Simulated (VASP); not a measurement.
# GaIr (R3m) in VASP: single point with PBEsol+D3(BJ)

Aim: the single point of GaIr with PBEsol+D3(BJ).

Everything below comes from runs of VASP 6.6.1. Logs are shortened: lines on timing, memory, paths and dates and some standing lists are left out, and cuts for length are marked.

### Step 1. The cell of the first run

Symmetry: R3m, No. 160, trigonal system. The conventional cell has a = 4.248 Å, b = 4.248 Å, c = 5.203 Å, α = 90.00°, β = 90.00°, γ = 120.00°. Ga (site symmetry 3m) has 8 Ir at 2.34 to 2.86 Å and 6 Ga at 3.00 Å within 3.1 Å. Within 3.1 Å of Ir (site symmetry 3m) lie 8 Ga at 2.34 to 2.86 Å and 6 Ir at 3.00 Å.

### Step 2. Single point, PBEsol+D3(BJ)

INCAR reads:

```
SYSTEM = GaIr
  ALGO = Normal
  EDIFF = 1E-6
  ENCUT = 520
  GGA = PS
  ISIF = 2
  ISMEAR = -1
  ISYM = 0
  IVDW = 12
  LASPH = .True.
  LCHARG = .False.
  LREAL = .False.
  LWAVE = .False.
  NBANDS = 18
  NELM = 100
  PREC = Accurate
  SIGMA = 0.05
```

KPOINTS reads:

```
k-points
0
Gamma
  10 10 10
  0 0 0
```

POSCAR reads:

```
GaIr
1.0
    3.0040000000      0.0000000000      0.0000000000
    0.0000000000      3.0040000000      0.0000000000
    0.0000000000      0.0000000000      3.0040000000
Ga Ir
1 1
Direct
    0.0250000000      0.0250000000      0.0250000000
    0.4750000000      0.4750000000      0.4750000000
```

Potentials or basis: VASP PAW PBE potentials, release 64 (Ga_d, Ir).

On the command line:

```console
$ cat potpaw_PBE.64/Ga_d/POTCAR potpaw_PBE.64/Ir/POTCAR > POTCAR
$ mpirun -np 1 vasp_std > vasp.out
```

OUTCAR:

```text
SYSTEM = GaIr
   EDIFF = 1E-6
   ENCUT = 520
   GGA = PS
   ISIF = 2
   ISMEAR = -1
   ISYM = 0
   IVDW = 12
   LASPH = .True.
   LREAL = .False.
   NELM = 100
   PREC = Accurate
 IVDW          = 12

 ion  position               nearest neighbor table
   1  0.025  0.025  0.025-   2 2.34   2 2.53   2 2.53   2 2.53   2 2.70   2 2.70   2 2.70   2 2.86

   2  0.475  0.475  0.475-   1 2.34   1 2.53   1 2.53   1 2.53   1 2.70   1 2.70   1 2.70   1 2.86

IMPORTANT INFORMATION: All symmetrisations will be switched off!
NOSYMM: (Re-)initialisation of all symmetry stuff for point group C_1.

----------------------------------------------------------------------------------------

                                     Primitive cell

  volume of cell :      27.1081

  direct lattice vectors                    reciprocal lattice vectors
     3.004000000  0.000000000  0.000000000     0.332889481  0.000000000  0.000000000
     0.000000000  3.004000000  0.000000000     0.000000000  0.332889481  0.000000000
     0.000000000  0.000000000  3.004000000     0.000000000  0.000000000  0.332889481

  length of vectors
     3.004000000  3.004000000  3.004000000     0.332889481  0.332889481  0.332889481

  position of ions in fractional coordinates (direct lattice)
     0.025000000  0.025000000  0.025000000
     0.475000000  0.475000000  0.475000000

  ion indices of the primitive-cell ions
   primitive index   ion index
                 1           1
                 2           2

----------------------------------------------------------------------------------------

 KPOINTS: k-points

Automatic generation of k-mesh.
 Grid dimensions read from file:
 generate k-points for:   10   10   10

 Generating k-lattice:

  Cartesian coordinates                     Fractional coordinates (reciprocal lattice)
     0.033288948  0.000000000  0.000000000     0.100000000  0.000000000  0.000000000
     0.000000000  0.033288948  0.000000000     0.000000000  0.100000000  0.000000000
     0.000000000  0.000000000  0.033288948     0.000000000  0.000000000  0.100000000

  Length of vectors
     0.033288948  0.033288948  0.033288948

  Shift w.r.t. Gamma in fractional coordinates (k-lattice)
     0.000000000  0.000000000  0.000000000

 Subroutine IBZKPT returns following result:
 ===========================================

 Found    504 irreducible k-points:

 Following reciprocal coordinates:
            Coordinates               Weight
  0.000000  0.000000  0.000000      1.000000
  0.100000  0.000000  0.000000      2.000000
  0.000000  0.100000  0.000000      2.000000
  0.000000  0.000000  0.100000      2.000000
  0.200000  0.000000  0.000000      2.000000
  0.000000  0.200000  0.000000      2.000000
[... 16 lines left out ...]
  0.200000  0.100000  0.000000      2.000000
  0.000000  0.200000  0.100000      2.000000
 [... further k-points ...]
   k-points           NKPTS =    504   k-points in BZ     NKDIM =    504   number of bands    NBANDS=     18
   number of dos      NEDOS =    301   number of ions     NIONS =      2
   total plane-waves  NPLWV =  13824
   dimension x,y,z NGX =    24 NGY =   24 NGZ =   24
   dimension x,y,z NGXF=    48 NGYF=   48 NGZF=   48
   ions per type =               1   1
   NGX,Y,Z   is equivalent  to a cutoff of  13.28, 13.28, 13.28 a.u.
   NGXF,Y,Z  is equivalent  to a cutoff of  26.56, 26.56, 26.56 a.u.
 SYSTEM =  GaIr
   PREC   = accura    normal or accurate (medium, high low for compatibility)
   ISTART =      0    job   : 0-new  1-cont  2-samecut
   ICHARG =      2    charge: 1-file 2-atom 10-const
   ISPIN  =      1    spin polarized calculation?
   LNONCOLLINEAR =      F non collinear calculations
   LSORBIT =      F    spin-orbit coupling
   LASPH  =      T    aspherical Exc in radial PAW
   ENCUT  =  520.0 eV  38.22 Ry    6.18 a.u.   5.59  5.59  5.59*2*pi/ulx,y,z
   NELM   =    100;   NELMIN=  2; NELMDL= -5     # of ELM steps
   EDIFF  = 0.1E-05   stopping-criterion for ELM
   LREAL  =      F    real-space projection
   EDIFFG = 0.1E-04   stopping-criterion for IOM
   NSW    =      0    number of steps for IOM
   IBRION =     -1    ionic relax: 0-MD 1-quasi-New 2-CG
   NFREE  =      0    steps in history (QN), initial steepest desc. (CG)
   ISIF   =      2    stress and relaxation
   ISYM   =      0    0-nonsym 1-usesym 2-fastsym
   POTIM  = 0.5000    time-step for ionic-motion
   TEBEG  =    0.0;   TEEND  =   0.0 temperature during run
   PSTRESS=    0.0 pullay stress
   NELECT =      22.0000    total number of electrons
   NUPDOWN=      -1.0000    fix difference up-down
   EMIN   =  10.00;   EMAX   =-10.00  energy-range for DOS
   EFERMI =   0.00;   METHOD = LEGACY
   ISMEAR =    -1;   SIGMA  =   0.05  broadening in eV -4-tet -1-fermi 0-gaus
   EFERMI_NEDOS =   21; number of points for ismear=-14 and -15
   IALGO  =     38    algorithm
   IMIX   =      4    mixing-type and parameters
     AMIX     =   0.40;   BMIX     =  1.00
     AMIX_MAG =   1.60;   BMIX_MAG =  1.00
  volume/ion in A,a.u.               =      13.55        91.47
  Fermi-wavevector in a.u.,A,eV,Ry     =   1.527035  2.885679 31.726574  2.331837
  Thomas-Fermi vector in A             =   2.634987
   LORBIT       =      0    0 simple, 1 ext, 2 COOP (PROOUT), +10 PAW based schemes
   GGA     = PS    functional components
   LHFCALC =     F    Hartree Fock is set to
   AEXX    =    0.0000 exact exchange contribution
   IVDW    =    12    specifies the selected vdW correction
   LEPSILON=     F    determine dielectric tensor
   LRPA    =     F    only Hartree local field effects (RPA)
 non-spin polarized calculation
  energy-cutoff  :      520.00
  volume of cell :       27.11
 maximum number of plane-waves:       740
 NGX is ok and might be reduce to    24
   NGX = 11   NGY = 11   NGZ = 11

 number of electron      22.0000002 magnetization

 Free energy of the ion-electron system (eV)
  ---------------------------------------------------
  ext. energy  EPLUGINS =         0.00000000
  ---------------------------------------------------
  free energy    TOTEN  =       -13.72739116 eV

  energy without entropy =      -13.72248729  energy(sigma->0) =      -13.72493922

 E-fermi :  10.0279     XC(G=0): -13.6352

 val. band max:        9.9637478009   @ k =   0.0000   0.4000   0.5000
 cond. band min:      10.0494921900   @ k =  -0.3000   0.3000   0.5000
 fundamental gap:      0.0857443891
 Fermi energy:        10.0279203930

 k-point     1 :       0.0000    0.0000    0.0000
  band No.  band energies     occupation
      1      -5.5855      2.00000
      2      -5.5855      2.00000
      3      -5.3549      2.00000
      4      -5.2951      2.00000
      5      -5.2951      2.00000
      6      -3.0643      2.00000
[... 10 lines left out ...]
     17      22.5121      0.00000
     18      28.2794      0.00000

 k-point     2 :       0.1000    0.0000    0.0000
  band No.  band energies     occupation
      1      -5.5801      2.00000
      2      -5.5606      2.00000
      3      -5.3574      2.00000
      4      -5.3013      2.00000
      5      -5.2954      2.00000
      6      -2.8623      2.00000
[... 10 lines left out ...]
     17      23.2775      0.00000
     18      28.3468      0.00000

 k-point     3 :       0.0000    0.1000    0.0000
  band No.  band energies     occupation
      1      -5.5801      2.00000
      2      -5.5606      2.00000
      3      -5.3574      2.00000
      4      -5.3013      2.00000
      5      -5.2954      2.00000
      6      -2.8623      2.00000
[... 10 lines left out ...]
     17      23.2775      0.00000
     18      28.3424      0.00000

 k-point     4 :       0.0000    0.0000    0.1000
  band No.  band energies     occupation
      1      -5.5801      2.00000
      2      -5.5606      2.00000
      3      -5.3574      2.00000
      4      -5.3013      2.00000
      5      -5.2954      2.00000
      6      -2.8623      2.00000
[... 10 lines left out ...]
     17      23.2775      0.00000
     18      28.3544      0.00000

 k-point     5 :       0.2000    0.0000    0.0000
  band No.  band energies     occupation
      1      -5.5659      2.00000
      2      -5.4963      2.00000
      3      -5.3651      2.00000
      4      -5.3178      2.00000
      5      -5.2948      2.00000
      6      -2.2690      2.00000
[... 10 lines left out ...]
     17      25.6930      0.00000
     18      27.8861      0.00000

 k-point     6 :       0.0000    0.2000    0.0000
  band No.  band energies     occupation
      1      -5.5659      2.00000
      2      -5.4963      2.00000
      3      -5.3651      2.00000
      4      -5.3178      2.00000
      5      -5.2948      2.00000
      6      -2.2690      2.00000
[... 10 lines left out ...]
     17      25.6930      0.00000
     18      27.9116      0.00000

 k-point     7 :       0.0000    0.0000    0.2000
  band No.  band energies     occupation
      1      -5.5659      2.00000
      2      -5.4963      2.00000
      3      -5.3651      2.00000
      4      -5.3178      2.00000
      5      -5.2948      2.00000
      6      -2.2690      2.00000
[... 10 lines left out ...]
     17      25.6930      0.00000
     18      27.9233      0.00000

 k-point     8 :       0.3000    0.0000    0.0000
  band No.  band energies     occupation
      1      -5.5476      2.00000
      2      -5.4184      2.00000
      3      -5.3759      2.00000
      4      -5.3388      2.00000
      5      -5.2923      2.00000
      6      -1.3217      2.00000
[... 10 lines left out ...]
     17      26.0145      0.00000
     18      26.0827      0.00000
[... 229 lines left out ...]
     17      23.1878      0.00000
     18      28.5170      0.00000

 k-point    20 :      -0.1000    0.1000    0.0000
  band No.  band energies     occupation
      1      -5.5655      2.00000
      2      -5.5460      2.00000
      3      -5.3662      2.00000
      4      -5.3088      2.00000
      5      -5.2935      2.00000
      6      -2.6610      2.00000
[... 10 lines left out ...]
     17      23.1893      0.00000
     18      28.2943      0.00000

 k-point    21 :      -0.1000    0.0000    0.1000
  band No.  band energies     occupation
      1      -5.5655      2.00000
      2      -5.5460      2.00000
      3      -5.3662      2.00000
      4      -5.3088      2.00000
      5      -5.2935      2.00000
      6      -2.6610      2.00000
[... 10 lines left out ...]
     17      23.1893      0.00000
     18      28.3415      0.00000

 k-point    22 :       0.0000   -0.1000    0.1000
  band No.  band energies     occupation
      1      -5.5655      2.00000
      2      -5.5460      2.00000
      3      -5.3662      2.00000
      4      -5.3088      2.00000
      5      -5.2935      2.00000
      6      -2.6610      2.00000
[... 10 lines left out ...]
     17      23.1893      0.00000
     18      28.2800      0.00000

 k-point    23 :       0.2000    0.1000    0.0000
  band No.  band energies     occupation
      1      -5.5493      2.00000
      2      -5.4834      2.00000
      3      -5.3662      2.00000
      4      -5.3237      2.00000
      5      -5.3072      2.00000
      6      -2.0714      2.00000
[... 10 lines left out ...]
     17      25.1539      0.00000
     18      27.1883      0.00000

 k-point    24 :       0.0000    0.2000    0.1000
  band No.  band energies     occupation
      1      -5.5493      2.00000
      2      -5.4834      2.00000
      3      -5.3662      2.00000
      4      -5.3237      2.00000
      5      -5.3072      2.00000
      6      -2.0714      2.00000
[... 10 lines left out ...]
     17      25.1539      0.00000
     18      27.1883      0.00000

 [... further k-points ...]

------------------------ aborting loop because EDIFF is reached ----------------------------------------

 Edisp (eV)   -1.13667

 E8    (eV) :    -0.7862

  FORCE on cell =-STRESS in cart. coord.  units (eV):
  Direction    XX          YY          ZZ          XY          YZ          ZX
  --------------------------------------------------------------------------------------
  -------------------------------------------------------------------------------------
  Total       0.78807     0.78807     0.78807     0.97983     0.97983     0.97982
  in kB      46.57768    46.57763    46.57748    57.91078    57.91094    57.91070
  external pressure =       46.58 kB  Pullay stress =        0.00 kB

 VOLUME and BASIS-vectors are now :
 -----------------------------------------------------------------------------
  energy-cutoff  :      520.00
  volume of cell :       27.11
      direct lattice vectors                 reciprocal lattice vectors
     3.004000000  0.000000000  0.000000000     0.332889481  0.000000000  0.000000000
     0.000000000  3.004000000  0.000000000     0.000000000  0.332889481  0.000000000
     0.000000000  0.000000000  3.004000000     0.000000000  0.000000000  0.332889481

 POSITION                                       TOTAL-FORCE (eV/Angst)
 -----------------------------------------------------------------------------------
      0.07510      0.07510      0.07510        -1.296556     -1.296555     -1.296543
      1.42690      1.42690      1.42690         1.296556      1.296555      1.296543
 -----------------------------------------------------------------------------------
    total drift:                               -0.000355     -0.000355     -0.000324

  FREE ENERGIE OF THE ION-ELECTRON SYSTEM (eV)
  ---------------------------------------------------
  free  energy   TOTEN  =       -14.8640589373 eV

  energy  without entropy=      -14.8591550661  energy(sigma->0) =      -14.86160700
```

Wall time 2.2 min (1 thread of Intel Xeon 8481C, shared host); peak memory 0.37 GiB.

What came out:

```yaml
Free_energy: -14.8641 eV
Pressure: 4.7 GPa
Largest_force: 2.246 eV/Å
Band_gap_on_the_k_mesh: zero (bands 11 and 12 overlap by 0.80 eV)
Dispersion_energy_per_atom: -0.568 eV
```

Forces on the atoms (eV/Å):
```
Ga  -1.297 -1.297 -1.297
Ir   1.297  1.297  1.297
```

Caveat: the cell stands under pressure; the PAW data sets were made with another functional, which shifts forces and pressure a little; spin-orbit coupling is left out, which moves the levels of the heavy elements.

The gap in the log of VASP goes by the Fermi energy; the results here count the filled bands.